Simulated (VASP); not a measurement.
# SbAs (R3m) in VASP: single point with r2SCAN

Aim: the single point of SbAs with r2SCAN.

All numbers are computed with VASP 6.6.1; they aren't measurements. Logs are shortened: lines on timing, memory, paths and dates and some standing lists are left out, and cuts for length are marked.

## (1) The cell of the first run

It takes space group R3m (No. 160, trigonal). The conventional cell has a = 4.065 Å, b = 4.065 Å, c = 11.160 Å, α = 90.00°, β = 90.00°, γ = 120.00°. Sb (site symmetry 3m) has 6 As at 2.72 to 3.31 Å within 3.6 Å. Within 3.6 Å of As (site symmetry 3m) lie 6 Sb at 2.72 to 3.31 Å.

## (2) Single point, r2SCAN

POSCAR reads:

```
SbAs
1.0
    2.0324073958      1.1734109571      3.7198348541
   -2.0324073958      1.1734109571      3.7198348541
    0.0000000000     -2.3468219141      3.7198348542
Sb As
1 1
Direct
    0.2287110343      0.2287110343      0.2287110343
    0.7712869657      0.7712869657      0.7712869657
```

INCAR.step1 reads:

```
SYSTEM = SbAs
PREC = Accurate ; ENCUT = 660
ISMEAR = 0 ; SIGMA = 0.1
LREAL = .False. ; LASPH = .True.
NELM = 120 ; NBANDS = 22
GGA = PE ; ALGO = Normal
EDIFF = 1E-5 ; LWAVE = .True.
LCHARG = .False. ; GGA_COMPAT = .False.
```

INCAR.step2 reads:

```
SYSTEM = SbAs
PREC = Accurate ; ENCUT = 660
EDIFF = 1E-6 ; ISMEAR = 0
SIGMA = 0.1 ; LREAL = .False.
LASPH = .True. ; NELM = 120
ALGO = Normal ; ISIF = 2
LWAVE = .False. ; LCHARG = .False.
METAGGA = R2SCAN ; LMIXTAU = .True.
NBANDS = 22 ; ISTART = 1
GGA_COMPAT = .False.
```

KPOINTS reads:

```
regular mesh
0
Gamma
  12 12 12
  0 0 0
```

Potentials or basis: VASP PAW PBE potentials, release 64 (Sb_d_GW, As_d).

The run is started by

```console
> cat potpaw_PBE.64/Sb_d_GW/POTCAR potpaw_PBE.64/As_d/POTCAR > POTCAR
> cp INCAR.step1 INCAR
> mpirun -np 1 vasp_std > vasp.out
> cp INCAR.step2 INCAR
> mpirun -np 1 vasp_std > vasp.out
```

OUTCAR:

```text
SYSTEM = SbAs
   PREC = Accurate
   ENCUT = 660
   EDIFF = 1E-6
   ISMEAR = 0
   LREAL = .False.
   LASPH = .True.
   NELM = 120
   ISIF = 2
   METAGGA = R2SCAN
   ISTART = 1

 ion  position               nearest neighbor table
   1  0.229  0.229  0.229-   2 2.72   2 2.72   2 2.72
   2  0.771  0.771  0.771-   1 2.72   1 2.72   1 2.72

  LATTYP: Found a trigonal (rhomboedric) cell.
 ALAT       =     4.3982660718
 COS(alpha) =     0.5729403575

  Lattice vectors:

 A1 = (   2.0324073958,   1.1734109571,   3.7198348541)
 A2 = (  -2.0324073958,   1.1734109571,   3.7198348541)
 A3 = (   0.0000000000,  -2.3468219141,   3.7198348542)

Analysis of symmetry for initial positions (statically):
=====================================================================
 Subroutine PRICEL returns:
 Original cell was already a primitive cell.

 Routine SETGRP: Setting up the symmetry group for a
 trigonal (rhombohedral) supercell.

 Subroutine GETGRP returns: Found  6 space group operations
 (whereof  6 operations were pure point group operations)
 out of a pool of 12 trial point group operations.

The static configuration has the point symmetry C_3v.

Analysis of symmetry for dynamics (positions and initial velocities):
=====================================================================
 Subroutine PRICEL returns:
 Original cell was already a primitive cell.

 Routine SETGRP: Setting up the symmetry group for a
 trigonal (rhombohedral) supercell.

 Subroutine GETGRP returns: Found  6 space group operations
 (whereof  6 operations were pure point group operations)
 out of a pool of 12 trial point group operations.

The dynamic configuration has the point symmetry C_3v.

 Subroutine INISYM returns: Found  6 space group operations
 (whereof  6 operations are pure point group operations),
 and found     1 'primitive' translations

----------------------------------------------------------------------------------------

                                     Primitive cell

  volume of cell :      53.2275

  direct lattice vectors                    reciprocal lattice vectors
     2.032407396  1.173410957  3.719834854     0.246013669  0.142036058  0.089609713
    -2.032407396  1.173410957  3.719834854    -0.246013669  0.142036058  0.089609713
     0.000000000 -2.346821914  3.719834854     0.000000000 -0.284072116  0.089609713

  length of vectors
     4.398266072  4.398266072  4.398266072     0.297870555  0.297870555  0.297870555

[... 78 lines left out ...]
   ENCUT  =  660.0 eV  48.51 Ry    6.96 a.u.   9.21  9.21  9.21*2*pi/ulx,y,z
   NELM   =    120;   NELMIN=  2; NELMDL=  0     # of ELM steps
   EDIFF  = 0.1E-05   stopping-criterion for ELM
   LREAL  =      F    real-space projection
   EDIFFG = 0.1E-04   stopping-criterion for IOM
   NSW    =      0    number of steps for IOM
   IBRION =     -1    ionic relax: 0-MD 1-quasi-New 2-CG
   NFREE  =      0    steps in history (QN), initial steepest desc. (CG)
   ISIF   =      2    stress and relaxation
   ISYM   =      2    0-nonsym 1-usesym 2-fastsym
   POTIM  = 0.5000    time-step for ionic-motion
   TEBEG  =    0.0;   TEEND  =   0.0 temperature during run
   PSTRESS=    0.0 pullay stress
   NELECT =      30.0000    total number of electrons
   NUPDOWN=      -1.0000    fix difference up-down
   EMIN   =  10.00;   EMAX   =-10.00  energy-range for DOS
   EFERMI =   0.00;   METHOD = LEGACY
   ISMEAR =     0;   SIGMA  =   0.10  broadening in eV -4-tet -1-fermi 0-gaus
   EFERMI_NEDOS =   21; number of points for ismear=-14 and -15
   IALGO  =     38    algorithm
   IMIX   =      4    mixing-type and parameters
     AMIX     =   0.40;   BMIX     =  1.00
     AMIX_MAG =   1.60;   BMIX_MAG =  1.00
  volume/ion in A,a.u.               =      26.61       179.60
  Fermi-wavevector in a.u.,A,eV,Ry     =   1.352290  2.555458 24.880830  1.828689
  Thomas-Fermi vector in A             =   2.479641
   LORBIT       =      0    0 simple, 1 ext, 2 COOP (PROOUT), +10 PAW based schemes
   METAGGA = R2SCAN    functional components
   LHFCALC =     F    Hartree Fock is set to
   AEXX    =    0.0000 exact exchange contribution
   IVDW    =     0    specifies the selected vdW correction
   LEPSILON=     F    determine dielectric tensor
   LRPA    =     F    only Hartree local field effects (RPA)
 non-spin polarized calculation
 Gauss-broadening in eV      SIGMA  =   0.10
  energy-cutoff  :      660.00
  volume of cell :       53.23
 maximum number of plane-waves:      2079
 NGX is ok and might be reduce to    40
   NGX = 19   NGY = 19   NGZ = 19

 number of electron      30.0000005 magnetization

 Free energy of the ion-electron system (eV)
  ---------------------------------------------------
  ext. energy  EPLUGINS =         0.00000000
  ---------------------------------------------------
  free energy    TOTEN  =       -40.47667076 eV

  energy without entropy =      -40.47582483  energy(sigma->0) =      -40.47624780

 E-fermi :   4.4130     XC(G=0): -10.8636

 val. band max:        4.3929698497   @ k =   0.4167   0.3333   0.3333
 cond. band min:       4.4204173928   @ k =   0.4167   0.2500   0.2500
 fundamental gap:      0.0274475431
 Fermi energy:         4.4129647123

 k-point     1 :       0.0000    0.0000    0.0000
  band No.  band energies     occupation
      1     -32.5093      2.00000
      2     -32.5093      2.00000
      3     -32.4909      2.00000
      4     -32.4909      2.00000
      5     -32.4811      2.00000
      6     -25.9661      2.00000
[... 589 lines left out ...]
     21      13.6636      0.00000
     22      15.5742      0.00000

 [... further k-points ...]

------------------------ aborting loop because EDIFF is reached ----------------------------------------

  FORCE on cell =-STRESS in cart. coord.  units (eV):
  Direction    XX          YY          ZZ          XY          YZ          ZX
  --------------------------------------------------------------------------------------
  -------------------------------------------------------------------------------------
  Total        0.0178488      0.0178488      0.0256709      0.0000000     -0.0000000      0.0000000
  in kB        0.5372600      0.5372600      0.7727080      0.0000000     -0.0000000      0.0000000
  external PRESSURE =       0.6157427 kB  Pullay stress =       0.0000000 kB

 VOLUME and BASIS-vectors are now :
 -----------------------------------------------------------------------------
  energy-cutoff  :      660.00
  volume of cell :       53.23
      direct lattice vectors                 reciprocal lattice vectors
     2.032407396  1.173410957  3.719834854     0.246013669  0.142036058  0.089609713
    -2.032407396  1.173410957  3.719834854    -0.246013669  0.142036058  0.089609713
     0.000000000 -2.346821914  3.719834854     0.000000000 -0.284072116  0.089609713

 POSITION                                       TOTAL-FORCE (eV/Angst)
 -----------------------------------------------------------------------------------
      0.00000      0.00000      2.55230         0.000000      0.000000      0.014149
      0.00000      0.00000      8.60718         0.000000     -0.000000     -0.014149
 -----------------------------------------------------------------------------------
    total drift:                                0.000000     -0.000000      0.002368

  FREE ENERGIE OF THE ION-ELECTRON SYSTEM (eV)
  ---------------------------------------------------
  free  energy   TOTEN  =       -40.4766707641 eV

  energy  without entropy=      -40.4758248287  energy(sigma->0) =      -40.47624780
```

OUTCAR.step1:

```text
SYSTEM = SbAs
   PREC = Accurate
   ENCUT = 660
   ISMEAR = 0
   LREAL = .False.
   LASPH = .True.
[... 823 lines left out ...]
      0.00000      0.00000      2.55230         0.000000      0.000000      0.224662
      0.00000      0.00000      8.60718         0.000000     -0.000000     -0.224662
 -----------------------------------------------------------------------------------
    total drift:                                0.000000     -0.000000     -0.002921

  FREE ENERGIE OF THE ION-ELECTRON SYSTEM (eV)
  ---------------------------------------------------
  free  energy   TOTEN  =        -8.8463071871 eV

  energy  without entropy=       -8.8452731564  energy(sigma->0) =       -8.84579017
```

OSZICAR.step1:

```text
N       E                     dE             d eps       ncg     rms          rms(c)
DAV:   1     0.228039501309E+03    0.22804E+03   -0.13000E+04 11610   0.127E+04
DAV:   2     0.291446621509E+02   -0.19889E+03   -0.18981E+03 13178   0.148E+03
DAV:   3    -0.658223722937E+01   -0.35727E+02   -0.35276E+02 13354   0.278E+02
DAV:   4    -0.882268907522E+01   -0.22405E+01   -0.22374E+01 12124   0.491E+01
DAV:   5    -0.890318296085E+01   -0.80494E-01   -0.80468E-01 10556   0.879E+00    0.400E+00
DAV:   6    -0.884819643388E+01    0.54987E-01   -0.24252E-01 15946   0.102E+01    0.248E+00
DAV:   7    -0.884607763580E+01    0.21188E-02   -0.22335E-02 13664   0.195E+00    0.101E+00
DAV:   8    -0.884622708680E+01   -0.14945E-03   -0.32755E-03 13946   0.154E+00    0.652E-02
DAV:   9    -0.884628304544E+01   -0.55959E-04   -0.32846E-04 14154   0.675E-01    0.338E-02
DAV:  10    -0.884630431887E+01   -0.21273E-04   -0.36762E-05  8838   0.105E-01    0.730E-03
DAV:  11    -0.884630718705E+01   -0.28682E-05   -0.84178E-06  6796   0.122E-01
   1 F= -.88463072E+01 E0= -.88457902E+01  d E =-.103403E-02
```

Run time: 33 min. Hardware: 1 thread of Intel Xeon Platinum 8259CL at 2.50GHz (Skylake/Cascade Lake), shared host; peak memory 0.55 GiB.

Results:

```yaml
Free_energy: -40.4767 eV
Pressure: 0.1 GPa
Largest_force: 0.014 eV/Å
Band_gap_on_the_k_mesh: zero (bands 15 and 16 overlap by 0.30 eV)
```

Forces in eV/Å, atoms in the order of the input:
```
Sb   0.000  0.000  0.014
As   0.000  0.000 -0.014
```

Levels at points of the mesh, in eV from the Fermi level:
| k point | band 11 | band 12 | band 13 | band 14 | band 15 | band 16 | band 17 | band 18 | band 19 | band 20 |
| --- | --- | --- | --- | --- | --- | --- | --- | --- | --- | --- |
| (0.00, 0.00, 0.00) | -14.33 | -5.67 | -2.51 | -2.11 | -2.11 | 1.86 | 2.86 | 2.86 | 6.42 | 6.42 |
| (0.50, 0.00, 0.00) | -12.06 | -10.34 | -2.65 | -2.63 | -0.43 | -0.29 | 0.57 | 1.11 | 8.33 | 8.90 |
| (0.50, 0.50, 0.00) | -11.94 | -9.01 | -5.74 | -4.10 | -4.02 | 1.71 | 5.15 | 6.24 | 6.94 | 10.18 |
| (0.50, 0.50, 0.50) | -13.08 | -9.62 | -1.76 | -1.76 | -0.54 | 0.63 | 0.63 | 1.57 | 7.68 | 9.90 |

Caveat: semilocal functionals underestimate gaps, and a narrow one can read as zero; the PAW data sets were made with another functional, which shifts forces and pressure a little; spin-orbit coupling is left out, which moves the levels of the heavy elements.

The gap in the log of VASP goes by the Fermi energy; the results here count the filled bands.